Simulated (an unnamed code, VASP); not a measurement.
## SnS2 (Berndtite-2T): VASP beside the unnamed code

One calculation is typed for both programs; each brings its own data sets. How far apart do they land? The cell is taken from a series of runs on this material, whose earlier steps may have relaxed, scaled, displaced or heated it; both programs get it as it stands.

Main program and level: unnamed code; plane waves, with VASP 6.6.1 beside it; PBE with D3(BJ).

## Step 1: Starting point

It takes space group P-3m1 (No. 164, trigonal). The conventional cell has a = 3.666 Å, b = 3.666 Å, c = 5.760 Å, α = 90.00°, β = 90.00°, γ = 120.00°. S has 3 Sn at 2.58 Å nearest. Nearest to Sn lie 6 S at 2.58 Å. Farther neighbours and most contacts between anions are not listed.

## Step 2: VASP: zone-centre phonons, PBE with D3(BJ)

Second derivatives magnify differences that forces hide, and they need a tight electronic threshold.

Lines of VASP's logs that name or quote its potential files are left out.

File INCAR:

```
SYSTEM = SnS2
PREC = Accurate
ENCUT = 500
EDIFF = 1E-08
NELM = 120
ISMEAR = 0
SIGMA = 0.01
LREAL = .FALSE.
ALGO = Normal
GGA = PE
IVDW = 12
NBANDS = 19
LORBIT = 11
LWAVE = .FALSE.
LCHARG = .FALSE.
ISIF = 2
IBRION = 6
NFREE = 2
POTIM = 0.015
NSW = 1
LASPH = .TRUE.
GGA_COMPAT = .FALSE.
EFERMI = MIDGAP
KPAR = 2
```

File POSCAR:

```
SnS2
1.0
    3.6659045789      0.0000000000      0.0000000000
   -1.8329522895      3.1747664932      0.0000000000
    0.0000000000      0.0000000000      5.7599979592
S Sn
2 1
Direct
    0.3333333333      0.6666666667      0.2565970365
    0.6666666667      0.3333333333      0.7434029635
    0.0000000000      0.0000000000      0.0000000000
```

File KPOINTS:

```
Automatic mesh
0
Gamma
12 12 8
0 0 0
```

PAW data sets: S and Sn_d (PBE family, release 64).

Run with:

```bash
$ mpirun -np 2 vasp_std
```

Numbers of over 12 decimals in the logs are rounded to 6 here.

The program printed:

```text
[banner, memory and clock lines left out]
running    2 mpi-ranks, on    1 nodes
 distrk:  each k-point on    1 cores,    2 groups
 distr:  one band on    1 cores,    1 groups

 POSCAR found type information on POSCAR S Sn
 POSCAR found :  2 types and       3 ions
 LDA part: xc-table for (Slater+PW92), standard interpolation
 POSCAR, INCAR and KPOINTS ok, starting setup
 FFT: planning ... GRIDC
 FFT: planning ... GRID_SOFT
 FFT: planning ... GRID
 WAVECAR not read
 entering main loop
       N       E                     dE             d eps       ncg     rms          rms(c)
DAV:   1     0.205254398622E+03    0.20525E+03   -0.12278E+04  5100   0.160E+03
DAV:   2     0.997773272970E+01   -0.19528E+03   -0.18853E+03  5344   0.398E+02
DAV:   3    -0.127760472762E+02   -0.22754E+02   -0.22075E+02  6085   0.119E+02
DAV:   4    -0.136188743576E+02   -0.84283E+00   -0.84084E+00  6121   0.237E+01
DAV:   5    -0.136414918505E+02   -0.22617E-01   -0.22615E-01  7119   0.398E+00    0.870E+00
DAV:   6    -0.131656411754E+02    0.47585E+00   -0.10210E+00  7552   0.111E+01    0.628E+00
DAV:   7    -0.131427620754E+02    0.22879E-01   -0.28646E-01  5991   0.342E+00    0.209E+00
DAV:   8    -0.131424097478E+02    0.35233E-03   -0.26822E-02  6589   0.161E+00    0.650E-01
DAV:   9    -0.131428074448E+02   -0.39770E-03   -0.28296E-03  5807   0.409E-01    0.162E-01
DAV:  10    -0.131428011708E+02    0.62741E-05   -0.37366E-04  6461   0.137E-01    0.746E-02
DAV:  11    -0.131428542674E+02   -0.53097E-04   -0.79930E-05  5452   0.559E-02    0.234E-02
DAV:  12    -0.131428541116E+02    0.15586E-06   -0.36014E-06  6610   0.133E-02    0.155E-02
DAV:  13    -0.131428559471E+02   -0.18355E-05   -0.37572E-06  5422   0.143E-02    0.558E-03
DAV:  14    -0.131428559499E+02   -0.28022E-08   -0.96198E-08  6367   0.228E-03
   1 F= -.14138063E+02 E0= -.14138063E+02  d E =0.000000E+00
[... from here on, the cycles between the ionic steps are left out ...]
   2 F= -.14137602E+02 E0= -.14137602E+02  d E =0.000000E+00
   3 F= -.14137602E+02 E0= -.14137602E+02  d E =0.000000E+00
   4 F= -.14136838E+02 E0= -.14136838E+02  d E =0.000000E+00
   5 F= -.14137064E+02 E0= -.14137064E+02  d E =0.000000E+00
   6 F= -.14137365E+02 E0= -.14137365E+02  d E =0.000000E+00
   7 F= -.14137365E+02 E0= -.14137365E+02  d E =0.000000E+00
   8 F= -.14136150E+02 E0= -.14136150E+02  d E =0.000000E+00
 Finite differences progress:
  Degree of freedom:   4/  4
  Displacement:        1/  2
  Total:               7/  8
 bond charge predicted
       N       E                     dE             d eps       ncg     rms          rms(c)
DAV:   1    -0.131291158226E+02    0.11825E-01   -0.43389E+00  6503   0.119E+01    0.593E-01
DAV:   2    -0.131409839692E+02   -0.11868E-01   -0.13924E-01  7260   0.268E+00    0.245E-01
DAV:   3    -0.131410513749E+02   -0.67406E-04   -0.29867E-03  5990   0.461E-01    0.103E-01
DAV:   4    -0.131409736952E+02    0.77680E-04   -0.19348E-04  7314   0.103E-01    0.618E-02
DAV:   5    -0.131409378644E+02    0.35831E-04   -0.11246E-04  5840   0.791E-02    0.368E-02
DAV:   6    -0.131409399582E+02   -0.20937E-05   -0.21916E-05  6684   0.340E-02    0.292E-02
DAV:   7    -0.131409405157E+02   -0.55749E-06   -0.59964E-06  5390   0.144E-02    0.267E-03
DAV:   8    -0.131409406577E+02   -0.14201E-06   -0.49054E-07  5877   0.591E-03    0.580E-03
DAV:   9    -0.131409406685E+02   -0.10875E-07   -0.32455E-08  5785   0.132E-03    0.269E-03
DAV:  10    -0.131409406966E+02   -0.28067E-07   -0.52876E-08  5512   0.111E-03    0.115E-03
DAV:  11    -0.131409406975E+02   -0.91677E-09   -0.39415E-09  2756   0.483E-04
   9 F= -.14136150E+02 E0= -.14136150E+02  d E =0.000000E+00
 Finite differences progress:
  Degree of freedom:   4/  4
  Displacement:        2/  2
  Total:               8/  8
```

Parts of OUTCAR (step 2):

```text
ion  position               nearest neighbor table
   1  0.333  0.667  0.257-   3 2.58   3 2.58   3 2.58
   2  0.667  0.333  0.743-   3 2.58   3 2.58   3 2.58
   3  0.000  0.000  0.000-   1 2.58   2 2.58   2 2.58   1 2.58   2 2.58   1 2.58

  LATTYP: Found a hexagonal cell.
 ALAT       =     3.6659045789
 C/A-ratio  =     1.5712351032

 Subroutine GETGRP returns: Found 12 space group operations
 (whereof 12 operations were pure point group operations)

The static configuration has the point symmetry D_3d.

 Found    131 irreducible k-points:

   k-points           NKPTS =    131   k-points in BZ     NKDIM =    131   number of bands    NBANDS=     19

   dimension x,y,z NGX =    28 NGY =   28 NGZ =   42
   dimension x,y,z NGXF=    56 NGYF=   56 NGZF=   84

   ENCUT  =  500.0 eV  36.75 Ry    6.06 a.u.   6.68  6.68 10.50*2*pi/ulx,y,z

   NELECT =      26.0000    total number of electrons

 k-points in reciprocal lattice and weights: Automatic mesh
   0.00000000  0.00000000  0.00000000       0.001
   0.08333333 -0.00000000  0.00000000       0.005
   0.16666667  0.00000000  0.00000000       0.005
   0.25000000  0.00000000  0.00000000       0.005
   0.33333333 -0.00000000  0.00000000       0.005
   0.41666667 -0.00000000  0.00000000       0.005
   0.50000000  0.00000000  0.00000000       0.003
   0.08333333  0.08333333  0.00000000       0.005
   0.16666667  0.08333333  0.00000000       0.010
[...]
0.33333333  0.25000000  0.50000000       0.010
   0.33333333  0.33333333  0.50000000       0.002

 Edisp (eV)   -0.99521

 average (electrostatic) potential at core
       1 -85.5798       2 -85.6635       3-101.6563

 E-fermi :   5.6171

 k-point     1 :       0.0000    0.0000    0.0000
  band No.  band energies     occupation
    ...
      9       4.2053      2.00000
     10       4.2053      2.00000
     11       4.4648      2.00000
     12       4.4648      2.00000
     13       4.9889      2.00000
     14       6.6886      0.00000
     15       8.4761      0.00000
     16      10.2828      0.00000
     17      10.2828      0.00000
     18      13.9642      0.00000
    ...

 k-point     2 :       0.0833   -0.0000    0.0000
  band No.  band energies     occupation
    ...
      9       3.4798      2.00000
     10       3.8998      2.00000
     11       4.1928      2.00000
     12       4.6310      2.00000
     13       4.9972      2.00000
     14       7.1599      0.00000
     15       8.8711      0.00000
     16      10.0686      0.00000
     17      10.4189      0.00000
     18      13.7308      0.00000
    ...

 k-point     3 :       0.1667    0.0000    0.0000
  band No.  band energies     occupation
    ...
      9       2.3382      2.00000
     10       3.4360      2.00000
     11       3.4595      2.00000
     12       4.7336      2.00000
     13       4.9297      2.00000
     14       7.6708      0.00000
     15       9.3019      0.00000
     16      10.2856      0.00000
     17      10.7163      0.00000
     18      12.7354      0.00000
    ...

 Edisp (eV)   -0.99521

  Total       0.05620     0.05620     0.06949    -0.00000    -0.00000     0.00000
  in kB       1.34322     1.34322     1.66079    -0.00000    -0.00000     0.00000
  external pressure =        1.45 kB  Pullay stress =        0.00 kB

  energy-cutoff  :      500.00
  volume of cell :       67.04
      direct lattice vectors                 reciprocal lattice vectors
     3.665904579  0.000000000  0.000000000     0.272783969  0.157491898  0.000000000
    -1.832952290  3.174766493  0.000000000     0.000000000  0.314983796  0.000000000
     0.000000000  0.000000000  5.759997959     0.000000000  0.000000000  0.173611173

 POSITION                                       TOTAL-FORCE (eV/Angst)
 -----------------------------------------------------------------------------------
     -0.00000      2.11651      1.47800        -0.000000      0.000000     -0.134054
      1.83295      1.05826      4.28200         0.000000     -0.000000     -0.121316
      0.00000      0.00000     -0.01500         0.000000      0.000000      0.255370
 -----------------------------------------------------------------------------------
    total drift:                               -0.000000     -0.000000     -0.000987

  FREE ENERGIE OF THE ION-ELECTRON SYSTEM (eV)
  ---------------------------------------------------
  free  energy   TOTEN  =       -14.1361504962 eV

  energy  without entropy=      -14.1361504962  energy(sigma->0) =      -14.13615050

 Eigenvectors and eigenvalues of the dynamical matrix
 ----------------------------------------------------

   1 f  =   10.005364 THz    62.865556 2PiTHz  333.743020 cm-1    41.378842 meV
             X         Y         Z           dx          dy          dz
     -0.000000  2.116511  1.477998     0.000000   -0.000000   -0.570018
      1.832952  1.058255  4.282000     0.000000   -0.000000   -0.570018
      0.000000  0.000000  0.000000    -0.000000    0.000000    0.591743

   2 f  =    9.249862 THz    58.118597 2PiTHz  308.542186 cm-1    38.254338 meV
             X         Y         Z           dx          dy          dz
     -0.000000  2.116511  1.477998     0.000000    0.000000    0.707107
      1.832952  1.058255  4.282000    -0.000000   -0.000000   -0.707107
      0.000000  0.000000  0.000000    -0.000000    0.000000   -0.000000

   3 f  =    6.245196 THz    39.239724 2PiTHz  208.317316 cm-1    25.828044 meV
             X         Y         Z           dx          dy          dz
     -0.000000  2.116511  1.477998    -0.381935    0.595085    0.000000
      1.832952  1.058255  4.282000     0.381935   -0.595085   -0.000000
      0.000000  0.000000  0.000000     0.000000   -0.000000    0.000000

   4 f  =    6.245196 THz    39.239724 2PiTHz  208.317316 cm-1    25.828044 meV
             X         Y         Z           dx          dy          dz
     -0.000000  2.116511  1.477998    -0.595085   -0.381935    0.000000
      1.832952  1.058255  4.282000     0.595085    0.381935   -0.000000
      0.000000  0.000000  0.000000     0.000000   -0.000000    0.000000

   5 f  =    6.026078 THz    37.862967 2PiTHz  201.008339 cm-1    24.921847 meV
             X         Y         Z           dx          dy          dz
     -0.000000  2.116511  1.477998     0.307600   -0.479249   -0.000000
      1.832952  1.058255  4.282000     0.307600   -0.479249    0.000000
      0.000000  0.000000  0.000000    -0.320198    0.498878   -0.000000

   6 f  =    6.026078 THz    37.862967 2PiTHz  201.008339 cm-1    24.921847 meV
             X         Y         Z           dx          dy          dz
     -0.000000  2.116511  1.477998    -0.479249   -0.307600   -0.000000
      1.832952  1.058255  4.282000    -0.479249   -0.307600   -0.000000
      0.000000  0.000000  0.000000     0.498878    0.320198   -0.000000

   7 f/i=    0.004132 THz     0.025963 2PiTHz    0.137834 cm-1     0.017089 meV
             X         Y         Z           dx          dy          dz
     -0.000000  2.116511  1.477998     0.090509   -0.409281    0.000000
      1.832952  1.058255  4.282000     0.090509   -0.409281    0.000000
      0.000000  0.000000  0.000000     0.173895   -0.786355    0.000000

   8 f/i=    0.004132 THz     0.025963 2PiTHz    0.137834 cm-1     0.017089 meV
             X         Y         Z           dx          dy          dz
     -0.000000  2.116511  1.477998    -0.409281   -0.090509    0.000000
      1.832952  1.058255  4.282000    -0.409281   -0.090509    0.000000
      0.000000  0.000000  0.000000    -0.786355   -0.173895    0.000000

   9 f/i=    0.006196 THz     0.038930 2PiTHz    0.206672 cm-1     0.025624 meV
             X         Y         Z           dx          dy          dz
     -0.000000  2.116511  1.477998     0.000000    0.000000    0.418426
      1.832952  1.058255  4.282000     0.000000    0.000000    0.418426
      0.000000  0.000000  0.000000     0.000000    0.000000    0.806127

 ELASTIC MODULI CONTR FROM IONIC RELAXATION (kBar)
 Direction    XX          YY          ZZ          XY          YZ          ZX
 --------------------------------------------------------------------------------
 XX        -171.6977   -165.3750   -388.8393      0.0000     32.3786     -0.0000
 YY        -165.3750   -171.6977   -388.8393      0.0000    -32.3786      0.0000
 ZZ        -388.8393   -388.8393   -897.1119      0.0000      0.0000     -0.0000
 XY           0.0000      0.0000      0.0000     -3.1614      0.0000     32.3786
 YZ          32.3786    -32.3786      0.0000      0.0000   -331.6205      0.0000
 ZX          -0.0000      0.0000     -0.0000     32.3786      0.0000   -331.6202
 --------------------------------------------------------------------------------

 total charge
# of ion       s       p       d       tot
------------------------------------------
    1        1.367   2.333   0.000   3.700
    2        1.367   2.333   0.000   3.700
    3        1.023   1.032  10.139  12.194
--------------------------------------------------
tot          3.757   5.699  10.139  19.595

[... 3 further parts left out ...]
```

Levels, forces or a CONTCAR printed for this step are those of its last displaced cell, not of the structure at rest.

(Part 1 of 2 ends here.)

[Lines on the potential files, build, host, timing and source positions are cut from VASP's logs without a mark.]

[Logs are printed without paths, hosts, clocks, repeated set-up lines and the standing remarks that a program may print on its own settings, such as how far it seeks lower states.]

[Hosts, paths, dates, database ids (printed as entryN), source tags and the programs' standing remarks are cut or masked in the printed files.]

[VASP runs that did not converge can be left out without a line of their own.]
